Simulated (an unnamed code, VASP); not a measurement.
# Cross-check of CaH2O2 between VASP and the unnamed code

Wanted: the spread between two codes on one cell, functional and k mesh. The cell is taken from a series of runs on this material, whose earlier steps may have relaxed, scaled, displaced or heated it; both programs get it as it stands.

Calculated with the unnamed code; plane waves, with VASP 6.6.1 beside it; HSE06.

**1. The structure**

Symmetry: C2, No. 5, monoclinic system. The conventional cell has a = 6.143 Å, b = 3.435 Å, c = 4.506 Å, α = 90.00°, β = 99.48°, γ = 90.00°. Nearest to Ca lie 6 O at 2.29 to 2.36 Å and 2 H at 2.57 Å. Nearest to H lie 2 O at 1.00 to 1.75 Å and 2 H at 1.79 Å and 1 Ca at 2.57 Å. O has 2 H at 1.00 to 1.75 Å and 3 Ca at 2.29 to 2.36 Å nearest. Farther neighbours and most contacts between anions are not listed.

Structure file:

```cif
data_structure
_symmetry_space_group_name_H-M 'C2'
_symmetry_Int_Tables_number 5
_cell_length_a 6.1432
_cell_length_b 3.4348
_cell_length_c 4.5058
_cell_angle_alpha 90.000
_cell_angle_beta 99.475
_cell_angle_gamma 90.000
_cell_volume 93.78
loop_
_atom_site_label
_atom_site_type_symbol
_atom_site_symmetry_multiplicity
_atom_site_Wyckoff_symbol
_atom_site_fract_x
_atom_site_fract_y
_atom_site_fract_z
_atom_site_occupancy
Ca1 Ca 2 a 0.00000 0.03575 0.00000 1
H1 H 4 c 0.77115 0.68319 0.55153 1
O1 O 4 c 0.79587 0.52198 0.73897 1
```

**2. VASP: single point, HSE06**

With cell and atoms fixed, the geometry can't cause a difference; cores, projectors, grids and the points listed under the comparison can.

Lines of VASP's logs that name or quote its potential files are left out.

The run reads the wave functions of an earlier VASP run, which isn't shown here.

Input file INCAR:

```
SYSTEM = CaH2O2
PREC = Accurate
ENCUT = 520
EDIFF = 1E-06
NELM = 100
ISMEAR = 0
SIGMA = 0.01
LREAL = .FALSE.
ALGO = Normal
LHFCALC = .TRUE.
AEXX = 0.25
GGA = PE
HFSCREEN = 0.208
LASPH = .TRUE.
NBANDS = 18
PRECFOCK = Fast
LORBIT = 11
LWAVE = .FALSE.
LCHARG = .FALSE.
KPAR = 8
ISIF = 2
```

Input file POSCAR:

```
CaH2O2
1.0
    3.0713097199     -1.7173943837     -0.0419059779
    3.0713097199      1.7173943837     -0.0419059779
   -0.6810544711      0.0000000000      4.4539909662
Ca H O
1 2 2
Direct
    0.9642500957      0.0357499043      0.0000000000
    0.0879661285      0.4543406575      0.5515306357
    0.5456593425      0.9120338715      0.4484693643
    0.2738881411      0.3178567078      0.7389732471
    0.6821432922      0.7261118589      0.2610267529
```

Input file KPOINTS:

```
Automatic mesh
0
Gamma
6 6 4
0 0 0
```

Potentials, in the order of the species: Ca_sv, H and O (PBE family, release 64).

Command:

```bash
$ mpirun -np 8 vasp_std
```

Numbers of over 12 decimals in the logs are rounded to 6 here.

The program printed:

```text
[banner, memory and clock lines left out]
running    8 mpi-ranks, on    1 nodes
 distrk:  each k-point on    1 cores,    8 groups
 distr:  one band on    1 cores,    1 groups

 POSCAR found type information on POSCAR CaH O
 POSCAR found :  3 types and       5 ions
|                                                                             |
|           W    W    AA    RRRRR   N    N  II  N    N   GGGG   !!!           |
|           W    W   A  A   R    R  NN   N  II  NN   N  G    G  !!!           |
|           W    W  A    A  R    R  N N  N  II  N N  N  G       !!!           |
|           W WW W  AAAAAA  RRRRR   N  N N  II  N  N N  G  GGG   !            |
|           WW  WW  A    A  R   R   N   NN  II  N   NN  G    G                |
|           W    W  A    A  R    R  N    N  II  N    N   GGGG   !!!           |
|                                                                             |
|     For optimal performance we recommend to set                             |
|       NCORE = 2 up to number-of-cores-per-socket                            |
|     NCORE specifies how many cores store one orbital (NPAR=cpu/NCORE).      |
|     This setting can greatly improve the performance of VASP for DFT.       |
|     The default, NCORE=1 might be grossly inefficient on modern             |
|     multi-core architectures or massively parallel machines. Do your        |
|     Unfortunately you need to use the default for GW and RPA                |
|     calculations (for HF NCORE is supported but not extensively tested      |
|     yet).                                                                   |
|                                                                             |

 LDA part: xc-table for (Slater+PW92), standard interpolation
 found WAVECAR, reading the header
 POSCAR, INCAR and KPOINTS ok, starting setup
 FFT: planning ... GRIDC
 FFT: planning ... GRID_SOFT
 FFT: planning ... GRID
 reading WAVECAR
 the WAVECAR file was read successfully
 initial charge from wavefunction
 entering main loop
       N       E                     dE             d eps       ncg     rms          rms(c)
DAV:   1    -0.332108715202E+02   -0.33211E+02   -0.67813E-01  1966   0.836E+00    0.542E-01
DAV:   2    -0.332125967041E+02   -0.17252E-02   -0.37151E-02  2160   0.210E+00    0.341E-01
DAV:   3    -0.332107017554E+02    0.18949E-02   -0.74192E-03  2186   0.857E-01    0.233E-01
DAV:   4    -0.332103470666E+02    0.35469E-03   -0.10309E-03  2460   0.301E-01    0.151E-01
DAV:   5    -0.332101412578E+02    0.20581E-03   -0.18556E-04  2338   0.134E-01    0.819E-02
DAV:   6    -0.332100842145E+02    0.57043E-04   -0.46969E-05  2286   0.703E-02    0.449E-02
DAV:   7    -0.332100659263E+02    0.18288E-04   -0.90525E-06  2238   0.371E-02    0.265E-02
DAV:   8    -0.332100607197E+02    0.52066E-05   -0.44447E-06  2206   0.221E-02    0.161E-02
DAV:   9    -0.332100595913E+02    0.11284E-05   -0.13111E-06  1818   0.124E-02    0.971E-03
DAV:  10    -0.332100594646E+02    0.12662E-06   -0.51707E-07  1414   0.763E-03
   1 F= -.33210059E+02 E0= -.33210059E+02  d E =-.121312E-23
```

Hardware: 8 MPI ranks of AMD EPYC 9R45 (Zen 5), shared host.

From OUTCAR (step 2):

```text
ion  position               nearest neighbor table
   1  0.964  0.036  0.000-   5 2.29   4 2.29   5 2.32   4 2.32   4 2.36   5 2.36
   2  0.088  0.454  0.552-   4 1.00
   3  0.546  0.912  0.448-   5 1.00
   4  0.274  0.318  0.739-   2 1.00   1 2.29   1 2.32   1 2.36
   5  0.682  0.726  0.261-   3 1.00   1 2.29   1 2.32   1 2.36

  LATTYP: Found a base centered monoclinic cell.
 ALAT       =     6.1431911924
 B/A-ratio  =     0.5591212547
 C/A-ratio  =     0.7334558841
 COS(beta)  =    -0.1646242182

 Subroutine GETGRP returns: Found  2 space group operations
 (whereof  2 operations were pure point group operations)

The static configuration has the point symmetry C_2 .

 Found     47 irreducible k-points:

   k-points           NKPTS =     47   k-points in BZ     NKDIM =    144   number of bands    NBANDS=     18

   dimension x,y,z NGX =    28 NGY =   28 NGZ =   36
   dimension x,y,z NGXF=    56 NGYF=   56 NGZF=   72

   ENCUT  =  520.0 eV  38.22 Ry    6.18 a.u.   6.54  6.54  8.38*2*pi/ulx,y,z

   NELECT =      24.0000    total number of electrons

 k-points in reciprocal lattice and weights: Automatic mesh
   0.00000000  0.00000000  0.00000000       0.007
   0.16666667 -0.00000000  0.00000000       0.028
   0.33333333 -0.00000000  0.00000000       0.028
   0.50000000  0.00000000 -0.00000000       0.014
   0.16666667  0.16666667  0.00000000       0.014
   0.33333333  0.16666667 -0.00000000       0.028
   0.50000000  0.16666667 -0.00000000       0.028
  -0.33333333  0.16666667  0.00000000       0.028
  -0.16666667  0.16666667  0.00000000       0.014
[...]
-0.33333333  0.33333333  0.50000000       0.014
   0.50000000  0.50000000  0.50000000       0.007

  exchange ACFDT corr.  =         0.00000000  see jH, gK, PRB 81, 115126

 average (electrostatic) potential at core
       1 -40.2857       2 -32.6243       3 -32.6243       4 -66.1598       5 -66.1598

 E-fermi :  -0.5907

 k-point     1 :       0.0000    0.0000    0.0000
  band No.  band energies     occupation
    ...
      8      -4.8333      2.00000
      9      -1.7400      2.00000
     10      -1.2178      2.00000
     11      -1.0197      2.00000
     12      -0.9043      2.00000
     13       6.2507      0.00000
     14       9.0312      0.00000
     15       9.5354      0.00000
     16       9.5605      0.00000
     17      10.4956      0.00000
    ...

 k-point     2 :       0.1667   -0.0000    0.0000
  band No.  band energies     occupation
    ...
      8      -4.8947      2.00000
      9      -1.7374      2.00000
     10      -1.5436      2.00000
     11      -1.3380      2.00000
     12      -1.1045      2.00000
     13       7.0859      0.00000
     14       8.6913      0.00000
     15       9.3979      0.00000
     16       9.7873      0.00000
     17      10.9479      0.00000
    ...

 k-point     3 :       0.3333   -0.0000    0.0000
  band No.  band energies     occupation
    ...
      8      -5.1974      2.00000
      9      -2.2134      2.00000
     10      -1.7622      2.00000
     11      -1.5366      2.00000
     12      -1.2929      2.00000
     13       7.7590      0.00000
     14       8.8509      0.00000
     15       9.7459      0.00000
     16      10.5918      0.00000
     17      11.9527      0.00000
    ...

  Total        1.8416434      1.5945021      0.7167098      0.0000000      0.0000000      0.0504571
  in kB       62.9289057     54.4840933     24.4899558      0.0000000      0.0000000      1.7241177
  external PRESSURE =      47.3009849 kB  Pullay stress =       0.0000000 kB

  energy-cutoff  :      520.00
  volume of cell :       46.89
      direct lattice vectors                 reciprocal lattice vectors
     3.071309720 -1.717394384 -0.041905978     0.163137357 -0.291138718  0.024945140
     3.071309720  1.717394384 -0.041905978     0.163137357  0.291138718  0.024945140
    -0.681054471  0.000000000  4.453990966     0.003069800  0.000000000  0.224987143

 POSITION                                       TOTAL-FORCE (eV/Angst)
 -----------------------------------------------------------------------------------
      3.07131     -1.59460     -0.04191         0.000000     -0.041708      0.000000
      1.28997      0.62921      2.43379         0.026559     -0.484195      0.706349
      4.17160      0.62921      1.93639        -0.026559     -0.484195     -0.706349
      1.31415      0.07551      3.26658        -0.015740      0.505050     -0.780584
      4.14741      0.07551      1.10360         0.015740      0.505050      0.780584
 -----------------------------------------------------------------------------------
    total drift:                                0.000003     -0.000024     -0.000003

  FREE ENERGIE OF THE ION-ELECTRON SYSTEM (eV)
  ---------------------------------------------------
  free  energy   TOTEN  =       -33.2100594646 eV

  energy  without entropy=      -33.2100594646  energy(sigma->0) =      -33.21005946

 total charge
# of ion       s       p       d       tot
------------------------------------------
    1        2.034   5.892   0.247   8.173
    2        0.580   0.126   0.000   0.706
    3        0.580   0.126   0.000   0.706
    4        1.559   3.613   0.000   5.172
    5        1.559   3.613   0.000   5.172
--------------------------------------------------
tot          6.312  13.371   0.247  19.929

[... 3 further parts left out ...]
```

The run ends at a pressure of 4.73 GPa, with forces up to 0.93 eV/Å.

**3. The unnamed code: single point, HSE06**

The unnamed code runs on its default PAW (the set named soft_2) files.

The same cell, functional and mesh now go to the unnamed code.

Input file input.yaml:

```yaml
crystal:
  lattice:
    - [3.0713097199, -1.7173943837, -0.0419059779]
    - [3.0713097199, 1.7173943837, -0.0419059779]
    - [-0.6810544711, 0.0, 4.4539909662]
  atoms:
    - { symbol: Ca, position: [0.9642500957, 0.0357499043, 0.0] }
    - { symbol: H, position: [0.0879661285, 0.4543406575, 0.5515306357] }
    - { symbol: H, position: [0.5456593425, 0.9120338715, 0.4484693643] }
    - { symbol: O, position: [0.2738881411, 0.3178567078, 0.7389732471] }
    - { symbol: O, position: [0.6821432922, 0.7261118589, 0.2610267529] }
kpoints:
  mp_grid: { grid: [6, 6, 4] }
hamiltonian:
  xc: hse06
scf:
  occupations: { method: fixed }
  n_extra_bands: 5
  lower_state_search: "off"
  convergence: { dr2_threshold: 1.0e-09 }
output:
  eigenvalues: true
basis:
  ecutwfc: 650
```

Command:

```bash
$ dft run input.yaml --threads 8 --pin off --max-ram 18432MiB --backend cpu --events-out ev --progress --plain --runs-dir out
```

The program printed:

```text
scf.n_extra_bands = 5 over 12 filled bands (N_el = 24.0): the run solves 17 bands
Engine: dft, aarch64-unknown-linux-gnu
Pseudopotentials: kind: paw
Pseudopotential: Ca, paw, valence charge 10, recommended cutoff 420 eV (normal), Ca.paw
Pseudopotential: H, paw, valence charge 1, recommended cutoff 420 eV (normal), H.paw
Pseudopotential: O, paw, valence charge 6, recommended cutoff 420 eV (normal), O.paw
Functional definition: HSE06
  parameter a = 0.25
  parameter omega = 0.11/bohr
  exchange = pbe_x - a*pbe_x_sr(omega) + a*exact_x_sr(omega)
  correlation = pbe_c
davidson cushion auto → on  (no smearing: the cushion is to keep the highest requested band from converging to the state above it; pin scf.eigensolver.cushion to override)
Crystal: 5 atoms, lattice volume = 46.888 Å³
Basis set: ecut = 650 eV, 1765 PW (Γ)
Bands: 17, of which v1, the nominal top of the filled ones, is band 12 counted from 1 (11 counted from 0)
Symmetry: 2 space group operations
Space group: C2 (ITA 5), of the structure as read, at distance tolerance 3.6e-5 Å
k-points: 47 of 144 (time reversal used)
Non-local potential: Ca, projectors of the file, l = 0: 3, l = 1: 2, l = 2: 2
Non-local potential: H, projectors of the file, l = 0: 2, l = 1: 1
Non-local potential: O, projectors of the file, l = 0: 2, l = 1: 2, l = 2: 1
PAW form: soft (Blöchl's): semilocal exchange-correlation on the pseudo side does not see the compensation charge
PAW frozen core: Ca, regenerated for the run's functional, and the local potential with it (the file was generated under x = pbe(κ = 0.804, μ = 0.219515), c = pbe(β = 0.066725))
PAW frozen core: O, regenerated for the run's functional, and the local potential with it (the file was generated under x = pbe(κ = 0.804, μ = 0.219515), c = pbe(β = 0.066725))
PAW one-centre angular grid: Ca, 110 points (default); XC on 64 Gauss nodes
PAW one-centre angular grid: H, 110 points (default); XC on 64 Gauss nodes
PAW one-centre angular grid: O, 110 points (default); XC on 96 Gauss nodes
Initial density: superposition of atomic densities (neutral atoms: chi_scale 0, normalization atom), corrected by the library's trained network
Initial wavefunctions: pseudopotential atomic-orbital guess
Functional: x = pbe(κ = 0.804, μ = 0.219515), c = pbe(β = 0.066725), warm-up for x = pbe(κ = 0.804, μ = 0.219515) + 0.25 (exact − pbe) at short range (hse, ω = 0.207870 Å⁻¹), c = pbe(β = 0.066725); HSE06 as pw.x's `hse` composes it (authors' and Libxc's form: `xc: wpbeh`)
SCF iter   1: F=—  HF=-2987.774643 eV  |F-HF|=—  |Δ(HF+E_count)|=         —  Δρ=2.79e-3  dr2=1.04e-3  ethr=1.77e-3  ⟨swp⟩=2.0  Hψ=6477  notcnv=0
preconditioner: auto → none  [insulator: Δε(μ)=5.192 eV  Ē_g=17.475 eV  n_scr=14 (ndim 8)  ℏωp=25.4 eV  f_vac=0.035]
SCF iter   2: F=-2987.773081 eV  HF=-2987.773105 eV  |F-HF|=2.39e-5  |Δ(HF+E_count)|=   1.54e-3  Δρ=1.22e-3  dr2=1.57e-4  ethr=4.33e-6  ⟨swp⟩=3.0  Hψ=2024  notcnv=0
SCF 1 stopped early in 2 iterations: F = -2987.773081 eV  dr2 = 1.57e-4
  greatest PAW one-centre occupation: 0.995 electrons in one spin orbital (limit 2), on the Ca atom at site 0 (counted from 0), in its partial waves of l = 0
Initial density: handed on by an earlier stage of this run
Initial wavefunctions: those handed on with the density
Functional: x = pbe(κ = 0.804, μ = 0.219515) + 0.25 (exact − pbe) at short range (hse, ω = 0.207870 Å⁻¹), c = pbe(β = 0.066725); HSE06 as pw.x's `hse` composes it (authors' and Libxc's form: `xc: wpbeh`)
Exchange kernel: α = 0.2500, screened, ω = 0.2079 Å⁻¹, Wigner–Seitz truncation, v(0) = 1044.5027 eV·Å³, q-mesh 6×6×4, nearest image of the exchange supercell L = 18.02 Å, pair-density grid 24×24×27, without the augmentation charges, whose exchange is taken in its separable form by FFT convolution over the k-point mesh (sized by the pseudopotential files, 25×27×40 at the most), smooth part of the exact exchange by density-matrix convolution
Frozen-core exchange: fock
SCF iter   1: F=—  HF=-2988.287099 eV  |F-HF|=—  |Δ(HF+E_count)|=         —  Δρ=7.43e-3  dr2=2.87e-2  ethr=6.56e-6  ⟨swp⟩=7.9  Hψ=4366  notcnv=0
preconditioner: auto → none  [insulator: Δε(μ)=6.984 eV  Ē_g=20.283 eV  n_scr=14 (ndim 8)  ℏωp=25.4 eV  f_vac=0.034]
SCF iter   2: F=—  HF=-2988.277799 eV  |F-HF|=—  |Δ(HF+E_count)|=   9.30e-3  Δρ=4.86e-3  dr2=4.38e-3  ethr=6.56e-6  ⟨swp⟩=4.7  Hψ=3150  notcnv=0
SCF iter   3: F=—  HF=-2988.285622 eV  |F-HF|=—  |Δ(HF+E_count)|=   7.82e-3  Δρ=2.12e-3  dr2=1.62e-3  ethr=6.56e-6  ⟨swp⟩=4.1  Hψ=2522  notcnv=0
iter 4 solved again at ethr=4.35e-7 eV; its pass at ethr=6.56e-6 eV (dr2=1.04e-4 eV) is discarded
SCF iter   4: F=—  HF=-2988.285082 eV  |F-HF|=—  |Δ(HF+E_count)|=   5.40e-4  Δρ=6.11e-4  dr2=1.41e-4  ethr=4.35e-7  ⟨swp⟩=2.6  Hψ=3781  notcnv=0
SCF iter   5: F=—  HF=-2988.285053 eV  |F-HF|=—  |Δ(HF+E_count)|=   2.86e-5  Δρ=4.70e-5  dr2=3.01e-5  ethr=4.32e-7  ⟨swp⟩=3.0  Hψ=1852  notcnv=0
SCF iter   6: F=—  HF=-2988.285327 eV  |F-HF|=—  |Δ(HF+E_count)|=   2.74e-4  Δρ=4.01e-4  dr2=6.46e-5  ethr=1.46e-9  ⟨swp⟩=6.7  Hψ=3966  notcnv=0  defer=15
SCF iter   7: F=-2988.285306 eV  HF=-2988.285306 eV  |F-HF|=6.66e-7  |Δ(HF+E_count)|=   2.06e-5  Δρ=4.85e-5  dr2=1.35e-6  ethr=1.46e-9  ⟨swp⟩=5.0  Hψ=3557  notcnv=0
SCF 2 stopped early in 7 iterations: F = -2988.285306 eV  dr2 = 1.35e-6
  greatest PAW one-centre occupation: 0.996 electrons in one spin orbital (limit 2), on the Ca atom at site 0 (counted from 0), in its partial waves of l = 0
hybrid outer 1: dexx = +1.010e-2 eV, tail = 1.28e-5 eV
Exchange kernel: α = 0.2500, screened, ω = 0.2079 Å⁻¹, Wigner–Seitz truncation, v(0) = 1044.5027 eV·Å³, q-mesh 6×6×4, nearest image of the exchange supercell L = 18.02 Å, pair-density grid 24×24×27, without the augmentation charges, whose exchange is taken in its separable form by FFT convolution over the k-point mesh (sized by the pseudopotential files, 25×27×40 at the most), smooth part of the exact exchange by density-matrix convolution
Frozen-core exchange: fock
SCF iter   1: F=—  HF=-2988.285250 eV  |F-HF|=—  |Δ(HF+E_count)|=         —  Δρ=4.82e-5  dr2=4.52e-7  ethr=2.67e-7  ⟨swp⟩=4.6  Hψ=2170  notcnv=0
preconditioner: auto → none  [insulator: Δε(μ)=6.935 eV  Ē_g=20.197 eV  n_scr=14 (ndim 8)  ℏωp=25.4 eV  f_vac=0.046]
SCF iter   2: F=—  HF=-2988.285250 eV  |F-HF|=—  |Δ(HF+E_count)|=   3.54e-8  Δρ=2.15e-5  dr2=7.76e-8  ethr=1.39e-9  ⟨swp⟩=4.2  Hψ=2631  notcnv=0
SCF iter   3: F=—  HF=-2988.285250 eV  |F-HF|=—  |Δ(HF+E_count)|=   2.23e-7  Δρ=7.09e-6  dr2=1.86e-8  ethr=2.10e-10  ⟨swp⟩=5.9  Hψ=2800  notcnv=0  defer=20
iter 4 solved again at ethr=1.00e-12 eV; its pass at ethr=7.13e-11 eV (dr2=1.81e-10 eV) is discarded
SCF iter   4: F=-2988.285250 eV  HF=-2988.285250 eV  |F-HF|=1.66e-10  |Δ(HF+E_count)|=   5.31e-9  Δρ=1.03e-6  dr2=3.65e-10  ethr=1.00e-12  ⟨swp⟩=4.0  Hψ=4368  notcnv=0
SCF 3 converged in 4 iterations: F = -2988.285250 eV  dr2 = 3.65e-10
hybrid outer 2: dexx = +2.541e-7 eV, tail = 3.09e-9 eV, Δε = 1.62e-3 eV (about 2.82e-5 eV left of the loop's levels)
hybrid SCF converged: 2 outer / 11 inner (+2 warm-up), last move |dexx| = 2.54e-7 eV, tail = 3.09e-9 eV
Stability not checked: this state was not tested for a lower state beside it, because the functional holds exact exchange (a hybrid, or Hartree-Fock), whose exchange loop this test does not read (fock_operator; see scf.lower_state_search)
Free energy (F): -2988.285250 eV
Frozen-core exchange: fock
Harris-Foulkes:  -2988.285250 eV  (|F-HF|=1.66e-10)
Internal energy: -2988.285250 eV  (E = F + TS)
E sigma→0 (E₀):  -2988.285250 eV
Fermi energy:    3.100241 eV
--- Per-component energies (eV) ---
  E_band       = -219.090037
  E_kinetic    = 664.109272
  E_local      = -1481.519314  (includes V_loc(G=0)·N_el)
  E_nonlocal   = 160.784877
  E_hartree    = 505.216758
  E_xc         = -244.627103
  E_vxc        = -306.759417  (∫ρ·V_xc dr)
  E_exx        = -71.901771  (= α·E_x^exact, valence–valence)
  E_paw        = -1166.312192  (= ΣΔE_a)
  E_vpaw       = -122.336617  (= ΣTr[D̂ρ^β])
  E_aug_tail   = 0.000890  (compensation charges beyond the density's cutoff)
  E_ewald      = -1353.831122
  E_core_change = -0.205545  (= ΣΔE_core)
  E_smearing   = -0.000000  (= −TS)
  E_closure    = -0.000000  (closes the sum)
  Σ components = -2988.285250   (vs F -2988.285250, Δ=-4.55e-13)
--- Band table (eV; the first three rows and the last of 47) ---
  k-point 0: bands = [... 8 lower, 2.0247, 2.5443, 2.7400, 2.8543, 10.0346, 12.7830, 13.2847, 13.3054, ... 1 higher]
  k-point 1: bands = [... 8 lower, 1.8474, 2.1489, 2.5348, 2.9448, 10.8936, 12.8469, 13.1046, 13.3540, ... 1 higher]
  k-point 2: bands = [... 8 lower, 1.7238, 1.9835, 2.0164, 3.1002, 12.1731, 12.5079, 13.2740, 13.2935, ... 1 higher]
  k-point 46: bands = [... 8 lower, 1.2590, 1.7805, 2.2740, 2.6638, 12.0339, 13.9177, 14.3655, 14.7611, ... 1 higher]
```

The job ended after 17 s (8 threads of Arm Neoverse V1, shared host; peak memory 3 GiB).

The column dr2 measures how far the density is from self-consistency, as an energy; F and HF (Harris–Foulkes) agree once it is small.

**4. Comparison**

Known differences besides the potentials themselves: exact exchange at q = 0 is treated differently, which shows on coarse meshes; VASP keeps PBE cores, the unnamed code makes them for the functional; fixed occupations in the unnamed code, narrow Gaussian smearing in VASP; the cutoff is 650 eV in the unnamed code and 520 eV in VASP; VASP takes a coarser grid for exact exchange (PRECFOCK = Fast). Total energies have different zeros and are not compared.

The two programs side by side:

```csv
quantity,unnamed code,VASP,difference
gap on the k mesh (eV),6.934,6.908,+0.026
```

A gap on the mesh is an upper bound, since the band edges may lie between its points.

**5. Outcome**

| Quantity | Value |
| --- | --- |
| difference in gap on the k mesh (single point, HSE06) | 0.026 eV |

What this shows: The difference in gap on the k mesh is 0.026 eV (single point, HSE06), within the 0.08 eV picked in this series as the mark of a large difference. Such differences can come from data sets, numerical settings and the points named under the comparisons, not from the functional's error against experiment.

[Lines on the potential files, build, host, timing and source positions are cut from VASP's logs without a mark.]

[Logs are printed without paths, hosts, clocks, repeated set-up lines and the standing remarks that a program may print on its own settings, such as how far it seeks lower states.]

[Hosts, paths, dates, database ids (printed as entryN), source tags and the programs' standing remarks are cut or masked in the printed files.]

[VASP runs that did not converge can be left out without a line of their own.]
